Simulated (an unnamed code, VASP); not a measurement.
## Cross-check of AlCo between VASP and the unnamed code

One calculation is typed for both programs; each brings its own data sets. How far apart do they land? The cell is taken from a series of runs on this material, whose earlier steps may have relaxed, scaled, displaced or heated it; both programs get it as it stands.

Calculated with the unnamed code; plane waves, with VASP 6.6.1 beside it; LDA.

## (1) Set-up

It takes space group R-3m (No. 166, trigonal). The conventional cell has a = 4.069 Å, b = 4.069 Å, c = 4.777 Å, α = 90.00°, β = 90.00°, γ = 120.00°. Nearest to Al lie 8 Co at 2.39 to 2.48 Å. Nearest to Co lie 8 Al at 2.39 to 2.48 Å. Farther neighbours are not listed.

As a file:

```cif
data_structure
_symmetry_space_group_name_H-M 'P 1'
_symmetry_Int_Tables_number 1
_cell_length_a 2.8380
_cell_length_b 2.8380
_cell_length_c 2.8380
_cell_angle_alpha 91.591
_cell_angle_beta 91.591
_cell_angle_gamma 91.591
_cell_volume 22.83
loop_
_atom_site_label
_atom_site_type_symbol
_atom_site_fract_x
_atom_site_fract_y
_atom_site_fract_z
_atom_site_occupancy
Al1 Al 0.00000 0.00000 0.00000 1
Co2 Co 0.50000 0.50000 0.50000 1
```

## (2) VASP: zone-centre phonons, LDA

Second derivatives magnify differences that forces hide, and they need a tight electronic threshold.

Lines of VASP's logs that name or quote its potential files are left out.

The input, INCAR:

```
SYSTEM = AlCo
PREC = Accurate
ENCUT = 600
EDIFF = 1E-08
NELM = 120
ISMEAR = 1
SIGMA = 0.2
LREAL = .FALSE.
ALGO = Normal
GGA = PW92
NBANDS = 12
LASPH = .TRUE.
LORBIT = 11
LWAVE = .FALSE.
LCHARG = .FALSE.
ISIF = 2
IBRION = 8
GGA_COMPAT = .FALSE.
KPAR = 2
```

The input, POSCAR:

```
AlCo
1.0
    2.8374435451     -0.0396906742     -0.0396906742
   -0.0396906742      2.8374435451     -0.0396906742
   -0.0396906742     -0.0396906742      2.8374435451
Al Co
1 1
Direct
    0.0000000000      0.0000000000      0.0000000000
    0.5000000000      0.5000000000      0.5000000000
```

The input, KPOINTS:

```
Automatic mesh
0
Gamma
16 16 16
0 0 0
```

Potentials, in the order of the species: Al and Co (LDA family, release 64).

The run is started by

```bash
mpirun -np 2 vasp_std
```

Numbers of over 12 decimals in the logs are rounded to 6 here.

What it wrote:

```text
[banner, memory and clock lines left out]
running    2 mpi-ranks, on    1 nodes
 distrk:  each k-point on    1 cores,    2 groups
 distr:  one band on    1 cores,    1 groups

 POSCAR found type information on POSCAR AlCo
 POSCAR found :  2 types and       2 ions
|                                                                             |
|               ----> ADVICE to this user running VASP <----                  |
|                                                                             |
|     You enforced a specific xc type in the INCAR file but a different       |
|     [... a line on the potential file left out ...]
|     I HOPE YOU KNOW WHAT YOU ARE DOING!                                     |
|                                                                             |

 LDA part: xc-table for (Slater(with rela. corr.)+PW92), standard interpolation
 POSCAR, INCAR and KPOINTS ok, starting setup
 FFT: planning ... GRIDC
 FFT: planning ... GRID_SOFT
 FFT: planning ... GRID
 WAVECAR not read
 entering main loop
       N       E                     dE             d eps       ncg     rms          rms(c)
DAV:   1     0.386901625818E+02    0.38690E+02   -0.59099E+03 10104   0.120E+03
DAV:   2    -0.135141944106E+02   -0.52204E+02   -0.48110E+02 10200   0.191E+02
DAV:   3    -0.152384938354E+02   -0.17243E+01   -0.17071E+01 12104   0.411E+01
DAV:   4    -0.152643062126E+02   -0.25812E-01   -0.25803E-01 11320   0.447E+00
DAV:   5    -0.152650855385E+02   -0.77933E-03   -0.77931E-03 12216   0.861E-01    0.124E+01
DAV:   6    -0.178394555741E+02   -0.25744E+01   -0.58754E+01 11168   0.105E+02    0.173E+01
DAV:   7    -0.137001051210E+02    0.41394E+01   -0.27963E+01 11276   0.679E+01    0.192E+00
DAV:   8    -0.136625119600E+02    0.37593E-01   -0.19607E-01 10872   0.359E+00    0.113E+00
DAV:   9    -0.136485975686E+02    0.13914E-01   -0.20186E-02 13604   0.178E+00    0.314E-01
DAV:  10    -0.136480380806E+02    0.55949E-03   -0.47266E-04 11436   0.177E-01    0.132E-01
DAV:  11    -0.136480253130E+02    0.12768E-04   -0.13565E-05 12056   0.356E-02    0.897E-03
DAV:  12    -0.136480240546E+02    0.12583E-05   -0.95493E-07 11652   0.856E-03    0.546E-03
DAV:  13    -0.136480239871E+02    0.67521E-07   -0.17061E-07 12404   0.309E-03    0.142E-03
DAV:  14    -0.136480239862E+02    0.90665E-09   -0.59102E-09  6920   0.933E-04
   1 F= -.13648024E+02 E0= -.13648566E+02  d E =0.162476E-02
 Linear response reoptimize wavefunctions to high precision
DAV:   1    -0.136480239861E+02    0.11426E-09   -0.10096E-09  7256   0.280E-04
DAV:   2    -0.136480239861E+02   -0.12506E-11   -0.12427E-10  5684   0.138E-04
 Linear response DOF=           2
 Linear response progress:
  Degree of freedom:   1/  2
       N       E                     dE             d eps       ncg     rms          rms(c)
RMM:   1    -0.594782501328E-02   -0.59478E-02    0.16937E-03 59020   0.633E-01
RMM:   2    -0.564527442792E-02    0.30255E-03   -0.56608E-05 38408   0.226E-01    0.604E-02
RMM:   3    -0.562429408659E-02    0.20980E-04   -0.11609E-04 42609   0.845E-02    0.293E-02
RMM:   4    -0.569251789410E-02   -0.68224E-04   -0.45836E-05 42452   0.501E-02    0.586E-03
RMM:   5    -0.569629014369E-02   -0.37722E-05   -0.33955E-06 44067   0.127E-02    0.206E-03
RMM:   6    -0.569654700148E-02   -0.25686E-06   -0.16022E-07 40289   0.450E-03    0.143E-03
RMM:   7    -0.569660884401E-02   -0.61843E-07   -0.48590E-08 39352   0.254E-03    0.608E-04
RMM:   8    -0.569667270572E-02   -0.63862E-07   -0.10611E-08 47293   0.735E-04    0.261E-04
RMM:   9    -0.569680946633E-02   -0.13676E-06   -0.82279E-10 48431   0.191E-04    0.733E-05
RMM:  10    -0.569682869806E-02   -0.19232E-07   -0.90272E-11 47719   0.502E-05    0.114E-05
RMM:  11    -0.569683390046E-02   -0.52024E-08   -0.16539E-11 46750   0.174E-05    0.220E-06
 first order change of Fermi-energy  -0.10108E-03
 force on displaced ion       1 direction 1 :  -6.978  -0.975  -0.975
 Linear response progress:
  Degree of freedom:   2/  2
       N       E                     dE             d eps       ncg     rms          rms(c)
RMM:   1    -0.169520661849E+00   -0.16952E+00   -0.10617E-01 39543   0.261E+00
RMM:   2    -0.169223899736E+00    0.29676E-03   -0.27682E-03 39549   0.554E-01    0.159E-01
RMM:   3    -0.169179790945E+00    0.44109E-04   -0.19915E-04 41770   0.115E-01    0.951E-02
RMM:   4    -0.169520637594E+00   -0.34085E-03   -0.17807E-04 44397   0.990E-02    0.705E-03
RMM:   5    -0.169499260407E+00    0.21377E-04   -0.52278E-06 45816   0.227E-02    0.477E-03
RMM:   6    -0.169491285711E+00    0.79747E-05   -0.40530E-07 40756   0.762E-03    0.359E-03
RMM:   7    -0.169472010788E+00    0.19275E-04   -0.91619E-08 40091   0.408E-03    0.322E-04
RMM:   8    -0.169469024348E+00    0.29864E-05   -0.18803E-08 48142   0.111E-03    0.896E-05
RMM:   9    -0.169468626786E+00    0.39756E-06   -0.15726E-09 47753   0.311E-04    0.282E-05
RMM:  10    -0.169468731125E+00   -0.10434E-06   -0.42693E-10 50168   0.958E-05    0.175E-05
RMM:  11    -0.169468697970E+00    0.33155E-07   -0.31165E-10 48340   0.412E-05    0.195E-06
RMM:  12    -0.169468689722E+00    0.82487E-08   -0.31685E-10 50120   0.204E-05    0.770E-07
 first order change of Fermi-energy  -0.11230E-02
 force on displaced ion       2 direction 1 :  -6.981  -0.974  -0.974
 Linear response finished
```

OUTCAR, selected parts (step 2):

```text
ion  position               nearest neighbor table
   1  0.000  0.000  0.000-   2 2.39   2 2.39   2 2.48   2 2.48   2 2.48   2 2.48   2 2.48   2 2.48

  LATTYP: Found a trigonal (rhomboedric) cell.
 ALAT       =     2.8379986911
 COS(alpha) =    -0.0277698256

 Subroutine GETGRP returns: Found 12 space group operations
 (whereof 12 operations were pure point group operations)

The static configuration has the point symmetry D_3d.

 Found    417 irreducible k-points:

   k-points           NKPTS =    417   k-points in BZ     NKDIM =    417   number of bands    NBANDS=     12

   dimension x,y,z NGX =    24 NGY =   24 NGZ =   24
   dimension x,y,z NGXF=    48 NGYF=   48 NGZF=   48

   ENCUT  =  600.0 eV  44.10 Ry    6.64 a.u.   5.67  5.67  5.67*2*pi/ulx,y,z

   NELECT =      12.0000    total number of electrons

 k-points in reciprocal lattice and weights: Automatic mesh
   0.00000000  0.00000000  0.00000000       0.000
   0.06250000  0.00000000  0.00000000       0.001
   0.12500000  0.00000000  0.00000000       0.001
   0.18750000  0.00000000  0.00000000       0.001
   0.25000000  0.00000000  0.00000000       0.001
   0.31250000 -0.00000000 -0.00000000       0.001
   0.37500000  0.00000000  0.00000000       0.001
   0.43750000 -0.00000000 -0.00000000       0.001
   0.50000000  0.00000000  0.00000000       0.001
[...]
-0.43750000  0.50000000  0.43750000       0.001
   0.50000000  0.50000000  0.50000000       0.000

 average (electrostatic) potential at core
       1 -67.3647       2 -77.5344

  Total       -1.1709823     -1.1709823     -1.1709823      0.5952617      0.5952617      0.5952617
  in kB      -82.1744153    -82.1744153    -82.1744153     41.7728638     41.7728638     41.7728638
  external PRESSURE =     -82.1744153 kB  Pullay stress =       0.0000000 kB

  energy-cutoff  :      600.00
  volume of cell :       22.83
      direct lattice vectors                 reciprocal lattice vectors
     2.837443545 -0.039690674 -0.039690674     0.352569851  0.005001777  0.005001777
    -0.039690674  2.837443545 -0.039690674     0.005001777  0.352569851  0.005001777
    -0.039690674 -0.039690674  2.837443545     0.005001777  0.005001777  0.352569851

 POSITION                                       TOTAL-FORCE (eV/Angst)
 -----------------------------------------------------------------------------------
      0.00000      0.00000      0.00000        -0.000000      0.000000      0.000000
      1.37903      1.37903      1.37903         0.000000     -0.000000     -0.000000
 -----------------------------------------------------------------------------------
    total drift:                                0.000000     -0.000000     -0.000000

 Eigenvectors and eigenvalues of the dynamical matrix
 ----------------------------------------------------

   1 f  =   10.858276 THz    68.224561 2PiTHz  362.193106 cm-1    44.906202 meV
             X         Y         Z           dx          dy          dz
      0.000000  0.000000  0.000000     0.478175    0.478175    0.478175
      1.379031  1.379031  1.379031    -0.323547   -0.323547   -0.323547

   2 f  =    8.904679 THz    55.949747 2PiTHz  297.028115 cm-1    36.826776 meV
             X         Y         Z           dx          dy          dz
      0.000000  0.000000  0.000000     0.357262   -0.675807    0.318545
      1.379031  1.379031  1.379031    -0.241807    0.457410   -0.215602

   3 f  =    8.904679 THz    55.949747 2PiTHz  297.028115 cm-1    36.826776 meV
             X         Y         Z           dx          dy          dz
      0.000000  0.000000  0.000000    -0.574089   -0.022353    0.596442
      1.379031  1.379031  1.379031     0.388564    0.015129   -0.403693

   4 f/i=    0.000006 THz     0.000036 2PiTHz    0.000193 cm-1     0.000024 meV
             X         Y         Z           dx          dy          dz
      0.000000  0.000000  0.000000    -0.323547   -0.323547   -0.323547
      1.379031  1.379031  1.379031    -0.478175   -0.478175   -0.478175

   5 f/i=    0.001267 THz     0.007960 2PiTHz    0.042260 cm-1     0.005240 meV
             X         Y         Z           dx          dy          dz
      0.000000  0.000000  0.000000    -0.399234    0.393392    0.005842
      1.379031  1.379031  1.379031    -0.589854    0.581222    0.008631

   6 f/i=    0.001267 THz     0.007960 2PiTHz    0.042260 cm-1     0.005240 meV
             X         Y         Z           dx          dy          dz
      0.000000  0.000000  0.000000     0.223752    0.233870   -0.457622
      1.379031  1.379031  1.379031     0.330586    0.345535   -0.676121

 ELASTIC MODULI CONTR FROM IONIC RELAXATION (kBar)
 Direction    XX          YY          ZZ          XY          YZ          ZX
 --------------------------------------------------------------------------------
 XX           0.0000      0.0000      0.0000      0.0000      0.0000      0.0000
 YY           0.0000      0.0000      0.0000      0.0000      0.0000      0.0000
 ZZ           0.0000      0.0000      0.0000      0.0000      0.0000      0.0000
 XY           0.0000      0.0000      0.0000      0.0000      0.0000      0.0000
 YZ           0.0000      0.0000      0.0000      0.0000      0.0000      0.0000
 ZX           0.0000      0.0000      0.0000      0.0000      0.0000      0.0000
 --------------------------------------------------------------------------------
```

## (3) the unnamed code: zone-centre phonons, LDA

The unnamed code runs on its PAW soft_1 files.

The same cell, functional (in two slightly different forms), mesh and smearing now go to the unnamed code, which takes its cutoff from its data sets.

The input, input.yaml:

```yaml
crystal:
  lattice:
    - [2.8374435451, -0.0396906742, -0.0396906742]
    - [-0.0396906742, 2.8374435451, -0.0396906742]
    - [-0.0396906742, -0.0396906742, 2.8374435451]
  atoms:
    - { symbol: Al, position: [0.0, 0.0, 0.0] }
    - { symbol: Co, position: [0.5, 0.5, 0.5] }
kpoints:
  mp_grid: { grid: [16, 16, 16] }
hamiltonian:
  xc: lda
  pseudopotentials: { kind: paw, paw: { folder: soft_1 }, xc_functional: pbe }
scf:
  occupations: { method: methfessel_paxton, width: 0.2 }
output:
  eigenvalues: true
phonons:
  method: dfpt
```

The run is started by

```bash
dft run input.yaml --threads 4 --pin off --max-ram 10240MiB --backend cpu --events-out ev --progress --plain --runs-dir out
```

What it wrote:

```text
Engine: dft, x86_64-unknown-linux-gnu
Pseudopotentials: kind: paw
Pseudopotential: Al, paw, valence charge 3, recommended cutoff 420 eV (normal), soft_1/Al.paw
Pseudopotential: Co, paw, valence charge 17, recommended cutoff 420 eV (normal), soft_1/Co.paw
Functional definition: SPW92
  exchange = slater_x
  correlation = pw_c
Crystal: 2 atoms, lattice volume = 22.831 Å³
Basis set: ecut = 420 eV, 455 PW (Γ), exchange–correlation on 40×40×40 points (8 copies of the dense FFT grid, shifted against one another)
Bands: 14, of which v1, the nominal top of the filled ones, is band 10 counted from 1 (9 counted from 0)
Symmetry: 12 space group operations
k-points: 1098 of 4096 (irreducible under 2 space group operations, time reversal used)
Non-local potential: Al, projectors of the file, l = 0: 2, l = 1: 2, l = 2: 1
Non-local potential: Co, projectors of the file, l = 0: 3, l = 1: 2, l = 2: 3, l = 3: 1
PAW form: soft (Blöchl's): semilocal exchange-correlation on the pseudo side does not see the compensation charge
PAW frozen core: Al, regenerated for the run's functional, and the local potential with it (the file was generated under x = pbe(κ = 0.804, μ = 0.219515), c = pbe(β = 0.066725))
PAW frozen core: Co, regenerated for the run's functional, and the local potential with it (the file was generated under x = pbe(κ = 0.804, μ = 0.219515), c = pbe(β = 0.066725))
PAW one-centre angular grid: Al, 110 points (default); XC on 64 Gauss nodes
PAW one-centre angular grid: Co, 590 points (default); XC on 64 Gauss nodes
Initial density: superposition of atomic densities (chi_scale 0.1, normalization cell, long waves kept (reshape's long-wave potential 0.00 eV rms))
Initial wavefunctions: pseudopotential atomic-orbital guess
Functional: x = slater, c = lda
SCF iter   1: F=—  HF=-5577.221001 eV  |F-HF|=—  |Δ(HF+E_count)|=         —  Δρ=7.84e-2  dr2=1.25e0  ethr=3.10e-3  ⟨swp⟩=4.0  Hψ=69914  notcnv=0
preconditioner: auto → none  [metal: Δε(μ)=0.008 eV  Ē_g=8.595 eV  σ=0.200 eV  W_gap=0.04  n_scr=6 (ndim 8)  ℏωp=26.9 eV  f_vac=0.000  D(μ)=1.00/eV (n_scr^D=6)  sad-step TF]
SCF iter   2: F=—  HF=-5577.182874 eV  |F-HF|=—  |Δ(HF+E_count)|=   3.81e-2  S|Δr|=    0.00e0  Δρ=8.36e-2  dr2=1.42e0  ethr=3.10e-3  ⟨swp⟩=1.0  Hψ=24156  notcnv=0
SCF iter   3: F=—  HF=-5576.956762 eV  |F-HF|=—  |Δ(HF+E_count)|=   2.26e-1  S|Δr|=    0.00e0  Δρ=1.60e-2  dr2=4.90e-2  ethr=3.10e-3  ⟨swp⟩=2.5  Hψ=23618  notcnv=0
SCF iter   4: F=—  HF=-5576.947909 eV  |F-HF|=—  |Δ(HF+E_count)|=   8.85e-3  S|Δr|=    0.00e0  Δρ=3.39e-3  dr2=2.14e-3  ethr=2.45e-4  ⟨swp⟩=1.0  Hψ=23686  notcnv=0  defer=13
SCF iter   5: F=—  HF=-5576.947365 eV  |F-HF|=—  |Δ(HF+E_count)|=   5.45e-4  S|Δr|=    0.00e0  Δρ=3.55e-4  dr2=2.50e-5  ethr=1.07e-5  ⟨swp⟩=1.8  Hψ=17305  notcnv=0  defer=13
SCF iter   6: F=—  HF=-5576.947358 eV  |F-HF|=—  |Δ(HF+E_count)|=   6.66e-6  S|Δr|=    0.00e0  Δρ=2.39e-5  dr2=5.44e-8  ethr=1.25e-7  ⟨swp⟩=2.1  Hψ=21091  notcnv=0  defer=13
SCF iter   7: F=—  HF=-5576.947351 eV  |F-HF|=—  |Δ(HF+E_count)|=   6.79e-6  S|Δr|=    0.00e0  Δρ=3.40e-6  dr2=7.99e-10  ethr=2.72e-10  ⟨swp⟩=2.1  Hψ=25120  notcnv=0  defer=13
SCF iter   8: F=—  HF=-5576.947351 eV  |F-HF|=—  |Δ(HF+E_count)|=  8.08e-10  S|Δr|=    0.00e0  Δρ=3.10e-7  dr2=1.31e-11  ethr=4.00e-12  ⟨swp⟩=2.6  Hψ=26423  notcnv=0  defer=13
SCF iter   9: F=-5576.947351 eV  HF=-5576.947351 eV  |F-HF|=9.09e-13  |Δ(HF+E_count)|=  8.19e-12  S|Δr|=    0.00e0  Δρ=7.93e-8  dr2=7.11e-13  ethr=1.00e-12  ⟨swp⟩=4.9  Hψ=57935  notcnv=0
SCF 1 converged in 9 iterations: F = -5576.947351 eV  dr2 = 7.11e-13
  greatest PAW one-centre occupation: 1.001 electrons in one spin orbital (limit 2), on the Co atom at site 1 (counted from 0), in its partial waves of l = 1
DFPT response loops at Γ: preconditioner auto → Kerker (q_TF=auto, 2.669 Å⁻¹) (partly filled bands, converged f_vac=0.000); β = 1.00, the filter's whole step (`scf.mixing.beta` (0.50) is not read by the response loops under this deck's `scf.mixing.preconditioner`; to damp them name `kerker` or `kerker_dos`, under which they read `scf.mixing.beta`, and type it under 1.00, their step now; both keys bind the ground state too); Broyden in place of MSR1
SCF converged after 9 iterations
Stability not checked: this state was not tested for a lower state beside it, because cold or Methfessel-Paxton smearing, or corrected tetrahedra, fill the levels in a way that the test cannot read (fill_not_monotonic; see scf.lower_state_search)
Free energy (F): -5576.947351 eV
Harris-Foulkes:  -5576.947351 eV  (|F-HF|=9.09e-13)
Internal energy: -5576.949077 eV  (E = F + TS)
E sigma→0 (E₀):  -5576.947782 eV
Entropy (-TS):   0.001726 eV (0.863 meV/atom)
Fermi energy:    14.371813 eV
--- Per-component energies (eV) ---
  E_band       = -282.710029
  E_kinetic    = 322.966355
  E_local      = -3481.014108  (includes V_loc(G=0)·N_el)
  E_nonlocal   = 453.276896
  E_hartree    = 1571.057396
  E_xc         = -131.598596
  E_vxc        = -151.192609  (∫ρ·V_xc dr)
  E_paw        = -1958.699191  (= ΣΔE_a)
  E_vpaw       = -568.861247  (= ΣTr[D̂ρ^β])
  E_aug_tail   = -0.000046  (compensation charges beyond the density's cutoff)
  E_ewald      = -2353.411751
  E_core_change = 0.473968  (= ΣΔE_core)
  E_smearing   = 0.001726  (= −TS)
  E_closure    = -0.000000  (closes the sum)
  Σ components = -5576.947351   (vs F -5576.947351, Δ=0.00e0)
--- Band table (eV; the first three rows and the last of 1098) ---
  k-point 0: bands = [... 6 lower, 11.3112, 13.4542, 13.5847, 13.5847, 20.2079, 20.4603, 20.4603, 23.2255]
  k-point 1: bands = [... 6 lower, 11.3319, 13.4242, 13.5445, 13.5766, 19.6254, 20.4135, 20.5619, 23.2148]
  k-point 2: bands = [... 6 lower, 11.3916, 13.3230, 13.4341, 13.5740, 18.3109, 20.7097, 20.8566, 23.1838]
  k-point 1097: bands = [... 6 lower, 10.4734, 14.1298, 14.1298, 16.5577, 16.5577, 17.0183, 18.6857, 19.7002]
--- Phonons (Γ-DFPT): 2 representative perturbations + reference, on 1098 of 4096 k-points (Σ response iterations 6) ---
  k mesh reduced under 2 symmetry operations, with k and −k counted as one. Each operation leaves every solved perturbation unchanged. A smaller set is not used because it would not reduce the number of displacements times k-points to solve
  ASR residual: 6.119e-6 → 0.000e0 eV/Å²; symmetrization residual: 2.203e-6 eV/Å²
  ASR residual per site (eV/Å²): 6.12e-6 5.55e-6
  Γ frequencies (cm⁻¹): 0.00 0.00 0.00 295.46 295.46 360.35
  non-analytic LO–TO correction: not included (Born effective charges unavailable; polar crystals: no LO–TO splitting at Γ)
```

Wall time 67 s (4 threads of AMD EPYC (Zen 3), shared host); peak memory 1.3 GiB.

## (4) Differences

Known differences besides the potentials themselves: the data sets hold 20 valence electrons in the unnamed code (on its PAW soft_1 files) and 12 in VASP; the cutoff is 420 eV in the unnamed code and 600 eV in VASP; VASP's log shows a relativistic correction to its local exchange, the unnamed code's none. Total energies have different zeros and are not compared.

Both answers:

```csv
quantity,unnamed code,VASP,difference
optical mode 1 to 2 (cm⁻¹),295.5,297.0,-0.53 %
optical mode 3 (cm⁻¹),360.4,362.2,-0.51 %
```

Modes are paired by rising frequency, not by their patterns, so a pair may set unlike modes beside each other; they are those without the splitting of longitudinal modes.

## (5) Outcome

| Item | Value |
| --- | --- |
| r.m.s. difference of the optical zone-centre modes, each program's sorted by frequency (zone-centre phonons, LDA) | 1.7 cm⁻¹ |
| difference in optical mode 1 to 2 (zone-centre phonons, LDA) | -0.5 % |

**Reading.** The r.m.s. difference of the optical zone-centre modes, each program's sorted by frequency is 1.7 cm⁻¹ (zone-centre phonons, LDA). The data sets hold unlike numbers of valence electrons (20 in the unnamed code and 12 in VASP), so part of the differences may come from the potentials. Among the rows given in per cent, the largest difference of the zone-centre phonons, LDA pair is in optical mode 1 to 2, -0.5 %. How closely two codes agree says nothing of how well the functional describes the real material.

[Lines on the potential files, build, host, timing and source positions are cut from VASP's logs without a mark.]

[Logs are printed without paths, hosts, clocks, repeated set-up lines and the standing remarks that a program may print on its own settings, such as how far it seeks lower states.]

[Hosts, paths, dates, database ids (printed as entryN), source tags and the programs' standing remarks are cut or masked in the printed files.]

[VASP runs that did not converge can be left out without a line of their own.]
